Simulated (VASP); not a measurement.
# Which magnetic order does Cr2FeS4 (Daubreelite) take?, part 2 of 3

Is Cr2FeS4 (Daubreelite) a ferromagnet or an antiferromagnet at this level? The start is a cell from a database of measured crystal structures.

VASP 6.6.1, plane waves and PAW; the level of theory is named at each step.

Still holding for the runs below: The magnetic state follows from one typed start and may not be the lowest.

So far: The structure; Magnetic order, start order ferro.

**2. Magnetic order, start order ferro (continued)**

Level of this step: PBE, DFT+U (Cr d 3.5 eV, Fe d 4.5 eV), spin-polarised, from parallel moments; plane waves and PAW (Cr_pv, Fe, S) (VASP).

Spin density in the ac plane at fractional y = 0.346, with atoms of S within 0.2 Å of it.

Ten even steps from '_' (-0.04 e/Å³) to '@' (0.25 e/Å³), each cell a mean:
```
..::::::..________....::::::....____....
..................__....................
__..........__....__..........____....__
____..........________..........____..__
____..............................__....
........................................
::::............::----::..............::
::::::..........::==##++::............::
----::............==@@@@++::..........::
::--::::....__....::**@@##--....__......
..::::....______....::====--....______..
__........____..........::::....__....__
__........____....__............__....__
____......____________............__..__
____........________..................__
........................................
::..................::................::
::::::............::::::::............::
----::....____....::----::::..____....::
::--::::..________..::--::::..______....
```
Columns run along a (7.1 Å), rows up along c (7.1 Å). Atoms in or near the plane, at fractional coordinates: S at (0.90, 0.37), S at (0.37, 0.37), S at (0.88, 0.88), S at (0.37, 0.90).

Valence density in the ac plane at fractional y = 0.346, with atoms of S within 0.2 Å of it. It is the smooth field of the valence electrons, not physical close to the nuclei.

Values in e/Å³, 11 rows by 16 columns, each cell a mean:
```
0.4 0.2 0.2 0.4 1.0 0.7 0.7 1.0 0.4 0.2 0.2 0.4 1.0 0.9 0.8 0.9
0.7 0.2 0.1 0.2 0.5 0.9 0.8 1.1 0.6 0.2 0.1 0.2 0.6 0.9 0.5 1.0
0.6 0.3 0.1 0.1 0.1 0.3 0.6 0.7 0.5 0.2 0.1 0.1 0.1 0.4 0.7 0.9
0.3 0.2 0.1 0.1 0.1 0.1 0.2 0.3 0.3 0.2 0.1 0.1 0.1 0.1 0.2 0.3
0.1 0.1 0.2 0.2 0.3 0.2 0.2 0.2 0.3 0.3 0.2 0.2 0.2 0.3 0.2 0.2
0.3 0.2 0.2 0.5 0.9 0.9 0.7 0.4 0.3 0.3 0.2 0.3 0.7 0.9 0.9 0.6
0.8 0.3 0.2 0.4 1.0 0.7 0.6 1.0 0.4 0.2 0.1 0.2 0.7 1.0 0.5 0.9
1.0 0.4 0.2 0.2 0.5 0.9 0.9 1.1 0.7 0.2 0.1 0.1 0.2 0.7 0.9 0.9
0.6 0.3 0.2 0.1 0.1 0.3 0.5 0.6 0.4 0.2 0.1 0.0 0.1 0.1 0.4 0.6
0.2 0.2 0.2 0.2 0.2 0.2 0.2 0.2 0.2 0.1 0.1 0.1 0.1 0.1 0.1 0.2
0.2 0.1 0.2 0.5 0.8 0.8 0.7 0.3 0.2 0.1 0.2 0.3 0.6 0.6 0.5 0.3
```
Columns run along a (7.1 Å), rows up along c (7.1 Å). Atoms in or near the plane, at fractional coordinates: S at (0.90, 0.37), S at (0.37, 0.37), S at (0.88, 0.88), S at (0.37, 0.90).

The largest moment at the end is 3.59 μB, and the moments of the cell sum to 20.00 μB.

**3. Magnetic order, start order antiferro**

This step: PBE, DFT+U (Cr d 3.5 eV, Fe d 4.5 eV), spin-polarised, from moments of both signs; plane waves and PAW (Cr_pv, Fe, S) (VASP 6.6.1).

The input, INCAR:

```
SYSTEM = Cr2FeS4
PREC = Normal
ENCUT = 350
EDIFF = 1E-06
NELM = 150
ISMEAR = -1
SIGMA = 0.05
LREAL = .FALSE.
ALGO = Normal
GGA = PE
NBANDS = 78
ISPIN = 2
MAGMOM = 3 3 -3 -3 4 -4 0 0 0 0 0 0 0 0
LDAU = .TRUE.
LDAUTYPE = 2
LDAUL = 2 2 -1
LDAUU = 3.5 4.5 0
LDAUJ = 0 0 0
LDAUPRINT = 1
LASPH = .TRUE.
LMAXMIX = 4
LORBIT = 11
LWAVE = .FALSE.
LCHARG = .TRUE.
KPAR = 4
AMIX = 0.2
BMIX = 1E-04
AMIX_MAG = 0.8
BMIX_MAG = 1E-04
```

The input, POSCAR:

```
Cr2FeS4
1.0
    0.0000000000      4.9881500000      4.9881500000
    4.9881500000      0.0000000000      4.9881500000
    4.9881500000      4.9881500000      0.0000000000
Cr Fe S
4 2 8
Direct
    0.1250000000      0.1250000000      0.1250000000
    0.6250000000      0.1250000000      0.1250000000
    0.1250000000      0.1250000000      0.6250000000
    0.1250000000      0.6250000000      0.1250000000
    0.7500000000      0.7500000000      0.7500000000
    0.5000000000      0.5000000000      0.5000000000
    0.8845400000      0.8845400000      0.8845400000
    0.9036200000      0.3654600000      0.3654600000
    0.8845400000      0.8845400000      0.3463800000
    0.3654600000      0.9036200000      0.3654600000
    0.3463800000      0.8845400000      0.8845400000
    0.3654600000      0.3654600000      0.3654600000
    0.8845400000      0.3463800000      0.8845400000
    0.3654600000      0.3654600000      0.9036200000
```

The input, KPOINTS:

```
Automatic mesh
0
Gamma
4 4 4
0 0 0
```

Potentials, in the order of the species: Cr_pv, Fe and S (PBE family, release 64).

Launch:

```sh
$ mpirun -np 4 vasp_std
```

Output:

```text
[... set-up lines as in an earlier step ...]
 entering main loop
       N       E                     dE             d eps       ncg     rms          rms(c)
DAV:   1     0.104920517780E+04    0.10492E+04   -0.43515E+04  4656   0.109E+03
DAV:   2     0.487617613499E+02   -0.10004E+04   -0.94344E+03  4186   0.348E+02
DAV:   3    -0.819233597727E+02   -0.13069E+03   -0.12409E+03  5296   0.131E+02
DAV:   4    -0.891447330249E+02   -0.72214E+01   -0.71575E+01  5012   0.351E+01
DAV:   5    -0.894746194868E+02   -0.32989E+00   -0.32956E+00  5888   0.733E+00    0.363E+01
DAV:   6    -0.800981380927E+02    0.93765E+01   -0.42987E+01  5816   0.628E+01    0.295E+01
DAV:   7    -0.813642766895E+02   -0.12661E+01   -0.12677E+01  5492   0.251E+01    0.207E+01
DAV:   8    -0.819586284829E+02   -0.59435E+00   -0.31571E+00  5746   0.157E+01    0.175E+01
DAV:   9    -0.828751354652E+02   -0.91651E+00   -0.10655E+00  5496   0.120E+01    0.106E+01
DAV:  10    -0.832395310767E+02   -0.36440E+00   -0.91244E-01  5538   0.792E+00    0.372E+00
DAV:  11    -0.833590432700E+02   -0.11951E+00   -0.21926E-01  5332   0.312E+00    0.181E+00
DAV:  12    -0.833965760384E+02   -0.37533E-01   -0.50101E-02  5872   0.302E+00    0.785E-01
DAV:  13    -0.834112737078E+02   -0.14698E-01   -0.24336E-02  5632   0.887E-01    0.456E-01
DAV:  14    -0.834169641216E+02   -0.56904E-02   -0.33837E-03  5416   0.329E-01    0.309E-01
DAV:  15    -0.834200446400E+02   -0.30805E-02   -0.16914E-03  5728   0.324E-01    0.182E-01
DAV:  16    -0.834206996673E+02   -0.65503E-03   -0.77560E-04  5968   0.144E-01    0.106E-01
DAV:  17    -0.834208168246E+02   -0.11716E-03   -0.20533E-04  5208   0.113E-01    0.378E-02
DAV:  18    -0.834208270615E+02   -0.10237E-04   -0.49832E-05  5160   0.409E-02    0.170E-02
DAV:  19    -0.834208307844E+02   -0.37229E-05   -0.93317E-06  5736   0.192E-02    0.128E-02
DAV:  20    -0.834208332260E+02   -0.24415E-05   -0.76294E-07  2712   0.890E-03    0.102E-02
DAV:  21    -0.834208387041E+02   -0.54781E-05   -0.68652E-06  5244   0.209E-02    0.736E-03
DAV:  22    -0.834208415343E+02   -0.28303E-05   -0.21763E-06  3840   0.110E-02    0.657E-03
DAV:  23    -0.834208447848E+02   -0.32504E-05   -0.24033E-06  3644   0.141E-02    0.612E-03
DAV:  24    -0.834208498351E+02   -0.50503E-05   -0.17106E-05  5792   0.365E-02    0.569E-03
DAV:  25    -0.834208535057E+02   -0.36706E-05   -0.20174E-05  6084   0.401E-02    0.483E-03
DAV:  26    -0.834208570412E+02   -0.35355E-05   -0.85918E-06  5368   0.251E-02    0.334E-03
DAV:  27    -0.834208590893E+02   -0.20481E-05   -0.29505E-06  3370   0.106E-02    0.246E-03
DAV:  28    -0.834208596398E+02   -0.55046E-06   -0.17861E-06  3544   0.735E-03
   1 F= -.83420860E+02 E0= -.83420859E+02  d E =-.529541E-06  mag=     0.0000
```

It took 2.1 min on 4 MPI ranks of AMD EPYC 7R43, shared host; peak memory 1.3 GiB.

From OUTCAR (step 3):

```text
 Found     13 irreducible k-points:

   k-points           NKPTS =     13   k-points in BZ     NKDIM =     13   number of bands    NBANDS=     78

   NELECT =     112.0000    total number of electrons

atom =   1  type =  1  l = 2

 onsite density matrix

spin component  1

  0.9135 -0.0020 -0.0002 -0.0020 -0.0015
 -0.0020  0.9141  0.0025 -0.0020 -0.0042
 -0.0002  0.0025  0.3834  0.0014 -0.0097
 -0.0020 -0.0020  0.0014  0.9135 -0.0006
 -0.0015 -0.0042 -0.0097 -0.0006  0.3946

spin component  2

  0.0304 -0.0004  0.0013  0.0003  0.0001
 -0.0004  0.0339  0.0007 -0.0004 -0.0012
  0.0013  0.0007  0.2178 -0.0008  0.0043
  0.0003 -0.0004 -0.0008  0.0304 -0.0011
  0.0001 -0.0012  0.0043 -0.0011  0.2129

 occupancies and eigenvectors

  o =  0.0301  v =  0.0000  0.0000  0.0000  0.0000  0.0000  0.7071  0.0000 -0.0078 -0.7071 -0.0045      0.0000  0.0000  0.0000  0.0000  0.0000  0.0000  0.0000  0.0000  0.0000  0.0000
  o =  0.0307  v =  0.0000  0.0000  0.0000  0.0000  0.0000 -0.6942 -0.1902  0.0029 -0.6942 -0.0050      0.0000  0.0000  0.0000  0.0000  0.0000  0.0000  0.0000  0.0000  0.0000  0.0000
  o =  0.0340  v =  0.0000  0.0000  0.0000  0.0000  0.0000  0.1345 -0.9817  0.0034  0.1345 -0.0058      0.0000  0.0000  0.0000  0.0000  0.0000  0.0000  0.0000  0.0000  0.0000  0.0000
  o =  0.2104  v =  0.0000  0.0000  0.0000  0.0000  0.0000  0.0031  0.0077  0.5000  0.0031 -0.8660      0.0000  0.0000  0.0000  0.0000  0.0000  0.0000  0.0000  0.0000  0.0000  0.0000
  o =  0.2203  v =  0.0000  0.0000  0.0000  0.0000  0.0000 -0.0064  0.0000 -0.8660  0.0064 -0.5000      0.0000  0.0000  0.0000  0.0000  0.0000  0.0000  0.0000  0.0000  0.0000  0.0000
  o =  0.3778  v =  0.0018 -0.0000  0.8660 -0.0018  0.5000  0.0000  0.0000  0.0000  0.0000  0.0000      0.0000  0.0000  0.0000  0.0000  0.0000  0.0000  0.0000  0.0000  0.0000  0.0000
  o =  0.4002  v = -0.0024 -0.0096  0.5000 -0.0024 -0.8660  0.0000  0.0000  0.0000  0.0000  0.0000      0.0000  0.0000  0.0000  0.0000  0.0000  0.0000  0.0000  0.0000  0.0000  0.0000
  o =  0.9096  v = -0.5973 -0.5351 -0.0040 -0.5973  0.0070  0.0000  0.0000  0.0000  0.0000  0.0000      0.0000  0.0000  0.0000  0.0000  0.0000  0.0000  0.0000  0.0000  0.0000  0.0000
  o =  0.9155  v = -0.7071 -0.0000  0.0022  0.7071  0.0013  0.0000  0.0000  0.0000  0.0000  0.0000      0.0000  0.0000  0.0000  0.0000  0.0000  0.0000  0.0000  0.0000  0.0000  0.0000
  o =  0.9160  v = -0.3784  0.8447  0.0031 -0.3784 -0.0054  0.0000  0.0000  0.0000  0.0000  0.0000      0.0000  0.0000  0.0000  0.0000  0.0000  0.0000  0.0000  0.0000  0.0000  0.0000

atom =   2  type =  1  l = 2

 onsite density matrix

spin component  1

  0.9135  0.0020  0.0002 -0.0020  0.0015
  0.0020  0.9141  0.0025  0.0020 -0.0042
  0.0002  0.0025  0.3834 -0.0014 -0.0097
 -0.0020  0.0020 -0.0014  0.9135  0.0006
  0.0015 -0.0042 -0.0097  0.0006  0.3946

spin component  2

  0.0304  0.0004 -0.0013  0.0003 -0.0001
  0.0004  0.0339  0.0007  0.0004 -0.0012
 -0.0013  0.0007  0.2178  0.0008  0.0043
  0.0003  0.0004  0.0008  0.0304  0.0011
 -0.0001 -0.0012  0.0043  0.0011  0.2129

 occupancies and eigenvectors

  o =  0.0301  v =  0.0000  0.0000  0.0000  0.0000  0.0000 -0.7071 -0.0000 -0.0078  0.7071 -0.0045      0.0000  0.0000  0.0000  0.0000  0.0000  0.0000  0.0000  0.0000  0.0000  0.0000
  o =  0.0307  v =  0.0000  0.0000  0.0000  0.0000  0.0000  0.6942 -0.1902  0.0029  0.6942 -0.0050      0.0000  0.0000  0.0000  0.0000  0.0000  0.0000  0.0000  0.0000  0.0000  0.0000
  o =  0.0340  v =  0.0000  0.0000  0.0000  0.0000  0.0000 -0.1345 -0.9817  0.0034 -0.1345 -0.0058      0.0000  0.0000  0.0000  0.0000  0.0000  0.0000  0.0000  0.0000  0.0000  0.0000
  o =  0.2104  v =  0.0000  0.0000  0.0000  0.0000  0.0000 -0.0031  0.0077  0.5000 -0.0031 -0.8660      0.0000  0.0000  0.0000  0.0000  0.0000  0.0000  0.0000  0.0000  0.0000  0.0000
  o =  0.2203  v =  0.0000  0.0000  0.0000  0.0000  0.0000  0.0064 -0.0000 -0.8660 -0.0064 -0.5000      0.0000  0.0000  0.0000  0.0000  0.0000  0.0000  0.0000  0.0000  0.0000  0.0000
  o =  0.3778  v = -0.0018 -0.0000  0.8660  0.0018  0.5000  0.0000  0.0000  0.0000  0.0000  0.0000      0.0000  0.0000  0.0000  0.0000  0.0000  0.0000  0.0000  0.0000  0.0000  0.0000
  o =  0.4002  v =  0.0024 -0.0096  0.5000  0.0024 -0.8660  0.0000  0.0000  0.0000  0.0000  0.0000      0.0000  0.0000  0.0000  0.0000  0.0000  0.0000  0.0000  0.0000  0.0000  0.0000
  o =  0.9096  v =  0.5973 -0.5351 -0.0040  0.5973  0.0070  0.0000  0.0000  0.0000  0.0000  0.0000      0.0000  0.0000  0.0000  0.0000  0.0000  0.0000  0.0000  0.0000  0.0000  0.0000
  o =  0.9155  v = -0.7071  0.0000 -0.0022  0.7071 -0.0013  0.0000  0.0000  0.0000  0.0000  0.0000      0.0000  0.0000  0.0000  0.0000  0.0000  0.0000  0.0000  0.0000  0.0000  0.0000
  o =  0.9160  v = -0.3784 -0.8447 -0.0031 -0.3784  0.0054  0.0000  0.0000  0.0000  0.0000  0.0000      0.0000  0.0000  0.0000  0.0000  0.0000  0.0000  0.0000  0.0000  0.0000  0.0000

atom =   3  type =  1  l = 2

 onsite density matrix

spin component  1

  0.0304  0.0004  0.0013 -0.0003  0.0001
  0.0004  0.0339 -0.0007 -0.0004  0.0012
  0.0013 -0.0007  0.2178  0.0008  0.0043
 -0.0003 -0.0004  0.0008  0.0304  0.0011
  0.0001  0.0012  0.0043  0.0011  0.2129

spin component  2

  0.9135  0.0020 -0.0002  0.0020 -0.0015
  0.0020  0.9141 -0.0025 -0.0020  0.0042
 -0.0002 -0.0025  0.3834 -0.0014 -0.0097
[...]
o =  0.9484  v =  0.0000  0.0000  0.0000  0.0000  0.0000  0.0000  0.0160 -0.4999  0.0000  0.8659      0.0000  0.0000  0.0000  0.0000  0.0000  0.0000  0.0000  0.0000  0.0000  0.0000
  o =  0.9569  v =  0.0000  0.0000  0.0000  0.0000  0.0000 -0.0000 -0.0000  0.8660  0.0000  0.5000      0.0000  0.0000  0.0000  0.0000  0.0000  0.0000  0.0000  0.0000  0.0000  0.0000
  o =  0.9650  v =  0.0000  0.0000  0.0000  0.0000  0.0000  0.7071  0.0000  0.0000  0.7071 -0.0000      0.0000  0.0000  0.0000  0.0000  0.0000  0.0000  0.0000  0.0000  0.0000  0.0000
  o =  0.9655  v =  0.0000  0.0000  0.0000  0.0000  0.0000 -0.7071  0.0000  0.0000  0.7071 -0.0000      0.0000  0.0000  0.0000  0.0000  0.0000  0.0000  0.0000  0.0000  0.0000  0.0000
  o =  0.9694  v =  0.0000  0.0000  0.0000  0.0000  0.0000 -0.0000 -0.9999 -0.0080  0.0000  0.0139      0.0000  0.0000  0.0000  0.0000  0.0000  0.0000  0.0000  0.0000  0.0000  0.0000

 E-fermi :   5.6893

 spin component 1
 k-point     1 :       0.0000    0.0000    0.0000
  band No.  band energies     occupation
    ...
     52       3.7838      1.00000
     53       3.8443      1.00000
     54       4.9000      1.00000
     55       4.9367      1.00000
     56       4.9725      1.00000
     57       7.0211      0.00000
     58       7.1323      0.00000
     59       7.3202      0.00000
     60       7.3240      0.00000
     61       7.4744      0.00000
    ...

 k-point     2 :       0.2500    0.0000    0.0000
  band No.  band energies     occupation
    ...
     52       3.8094      1.00000
     53       3.9652      1.00000
     54       4.2066      1.00000
     55       4.8476      1.00000
     56       5.0083      1.00000
     57       6.9082      0.00000
     58       7.0636      0.00000
     59       7.1735      0.00000
     60       7.3742      0.00000
     61       7.4612      0.00000
    ...

 k-point     3 :       0.5000    0.0000    0.0000
  band No.  band energies     occupation
    ...
     52       3.8909      1.00000
     53       4.0215      1.00000
     54       4.2606      1.00000
     55       4.6255      1.00000
     56       5.0019      1.00000
     57       6.8714      0.00000
     58       6.9839      0.00000
     59       6.9924      0.00000
     60       7.2587      0.00000
     61       7.4116      0.00000
    ...

 k-point     4 :       0.2500    0.2500    0.0000
  band No.  band energies     occupation
    ...
     52       3.8619      1.00000
     53       3.9091      1.00000
     54       4.3249      1.00000
     55       4.7237      1.00000
     56       4.7780      1.00000
     57       6.7433      0.00000
     58       6.7926      0.00000
     59       7.2381      0.00000
     60       7.3529      0.00000
     61       7.5673      0.00000
    ...

  Total        9.2130410      9.5040206      9.5040206      0.0000000     -0.0000000     -0.0000000
  in kB       59.4655001     61.3436258     61.3436258      0.0000000     -0.0000000     -0.0000000
  external PRESSURE =      60.7175839 kB  Pullay stress =       0.0000000 kB

 POSITION                                       TOTAL-FORCE (eV/Angst)
 -----------------------------------------------------------------------------------
      1.24704      1.24704      1.24704         0.046759      0.040726      0.040726
      1.24704      3.74111      3.74111         0.046759     -0.040726     -0.040726
      3.74111      3.74111      1.24704         0.046759      0.040726     -0.040726
      3.74111      1.24704      3.74111         0.046759     -0.040726      0.040726
      7.48222      7.48222      7.48222         0.069541      0.000000      0.000000
      4.98815      4.98815      4.98815         0.069541      0.000000     -0.000000
      8.82444      8.82444      8.82444        -0.143233     -0.025790     -0.025790
      3.64594      6.33036      6.33036         0.061704     -0.102527     -0.102527
      6.14001      6.14001      8.82444         0.061704      0.102527     -0.102527
      6.33036      3.64594      6.33036        -0.143233      0.025790     -0.025790
      8.82444      6.14001      6.14001        -0.143233      0.025790      0.025790
      3.64594      3.64594      3.64594         0.061704      0.102527      0.102527
      6.14001      8.82444      6.14001         0.061704     -0.102527      0.102527
      6.33036      6.33036      3.64594        -0.143233     -0.025790      0.025790
 -----------------------------------------------------------------------------------
    total drift:                                0.000125      0.000011      0.000007

  FREE ENERGIE OF THE ION-ELECTRON SYSTEM (eV)
  ---------------------------------------------------
  free  energy   TOTEN  =       -83.4208596398 eV

  energy  without entropy=      -83.4208591102  energy(sigma->0) =      -83.42085938

 total charge
# of ion       s       p       d       tot
------------------------------------------
    1        0.290   6.294   4.019  10.603
    2        0.290   6.294   4.019  10.603
    3        0.290   6.294   4.019  10.603
    4        0.290   6.294   4.019  10.603
    5        0.381   0.420   6.067   6.868
    6        0.381   0.420   6.067   6.868
    7        1.322   2.470   0.000   3.793
    8        1.323   2.464   0.000   3.787
    9        1.323   2.464   0.000   3.787
   10        1.322   2.470   0.000   3.793
   11        1.322   2.470   0.000   3.793
   12        1.323   2.464   0.000   3.787
   13        1.323   2.464   0.000   3.787
   14        1.322   2.470   0.000   3.793
--------------------------------------------------
tot         12.504  45.753  28.210  86.467

 magnetization (x)
# of ion       s       p       d       tot
------------------------------------------
    1        0.027   0.032   2.986   3.045
    2        0.027   0.032   2.986   3.045
    3       -0.027  -0.032  -2.986  -3.045
    4       -0.027  -0.032  -2.986  -3.045
    5        0.031   0.054   3.518   3.602
    6       -0.031  -0.054  -3.518  -3.602
    7        0.005   0.036   0.000   0.040
    8        0.000   0.024   0.000   0.024
    9       -0.000  -0.024   0.000  -0.024
   10       -0.005  -0.036   0.000  -0.040
   11        0.005   0.036   0.000   0.040
   12        0.000   0.024   0.000   0.024
   13       -0.000  -0.024   0.000  -0.024
   14       -0.005  -0.036   0.000  -0.040
--------------------------------------------------
tot          0.000   0.000   0.000   0.000

[... 7 parts as in an earlier step ...]

[... 8 further parts left out ...]
```

The gap is read on the k-mesh alone, so it is an upper bound where the band edges lie off the mesh.

Numbers from this step:

```
electronic cycles              : 28
free energy (TOTEN)            : -83.4209 eV
Fermi energy                   : 5.689 eV
metallic                       : no
gap on the k-mesh              : 1.333 eV
least direct gap on the k-mesh : 1.740 eV
```

Spin moment in the PAW sphere by atom:

```csv
atom,spin moment in the PAW sphere (μB)
Cr1,3.04
Cr2,3.04
Cr3,-3.04
Cr4,-3.04
Fe5,3.60
Fe6,-3.60
S7,0.04
S8,0.02
S9,-0.02
S10,-0.04
S11,0.04
S12,0.02
S13,-0.02
S14,-0.04
```

Force by atom:

```csv
atom,x (eV/Å),y (eV/Å),z (eV/Å),size
Cr1,0.047,0.041,0.041,0.074
Cr2,0.047,-0.041,-0.041,0.074
Cr3,0.047,0.041,-0.041,0.074
Cr4,0.047,-0.041,0.041,0.074
Fe5,0.070,0.000,0.000,0.070
Fe6,0.070,0.000,0.000,0.070
S7,-0.143,-0.026,-0.026,0.148
S8,0.062,-0.103,-0.103,0.158
S9,0.062,0.103,-0.103,0.158
S10,-0.143,0.026,-0.026,0.148
S11,-0.143,0.026,0.026,0.148
S12,0.062,0.103,0.103,0.158
S13,0.062,-0.103,0.103,0.158
S14,-0.143,-0.026,0.026,0.148
```

(Part 2 of 3 ends here.)

[Lines on the potential files, build, host, timing and source positions are cut from VASP's logs without a mark.]

[Logs are printed without paths, hosts, clocks, repeated set-up lines and the standing remarks that a program may print on its own settings, such as how far it seeks lower states.]

[Hosts, paths, dates, database ids (printed as entryN), source tags and the programs' standing remarks are cut or masked in the printed files.]

[Runs that stopped without an error message from VASP are left out.]

[In band tables of VASP the shares of atoms and orbitals are scaled to a sum of 1 inside the atoms' spheres.]
